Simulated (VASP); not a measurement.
A run of VASP 6.6.1:

File INCAR:

```
ALGO = Normal
EDIFF = 1E-7
ENCUT = 520
GGA = PE
ISIF = 2
ISMEAR = -1
LASPH = T
LCHARG = F
LREAL = F
LWAVE = F
NBANDS = 38
NELM = 80
PREC = Accurate
SIGMA = 0.05
```

File KPOINTS:

```
k-points
0
Gamma
  6 6 6
```

The input POSCAR:

```
LiTaF6
1.0
    2.5846681548      1.4922588549      4.5260013833
   -2.5846681548      1.4922588549      4.5260013833
    0.0000000000     -2.9845177099      4.5260013833
Ta F Li
1 6 1
Direct
   -0.0146100000      0.0075520000     -0.0035650000
    0.1400140000      0.3399240000      0.7628080000
    0.7550110000      0.1406360000      0.3503860000
    0.3601870000      0.7538800000      0.1309000000
    0.8568430000      0.6607920000      0.2449370000
    0.2499060000      0.8617270000      0.6454190000
    0.6557500000      0.2279090000      0.8743830000
    0.5087590000      0.4952620000      0.4979030000
```

Potentials or basis: VASP PAW PBE potentials, release 64 (Ta_pv, F, Li_sv).

Launch:

```bash
$ cat potpaw_PBE.64/Ta_pv/POTCAR potpaw_PBE.64/F/POTCAR potpaw_PBE.64/Li_sv/POTCAR > POTCAR
$ mpirun -np 1 vasp_std > vasp.out
```

Hardware: 1 thread of Intel(R) Xeon(R) 6975P-C (Granite Rapids) (shared host).

**Question.** How long does it take, and how much memory?

**Answer.** It took 4.6 min on 1 thread of Intel(R) Xeon(R) 6975P-C (Granite Rapids), on a shared host, peak memory 0.5 GiB. Counts: scf iterations 15, k points 112.
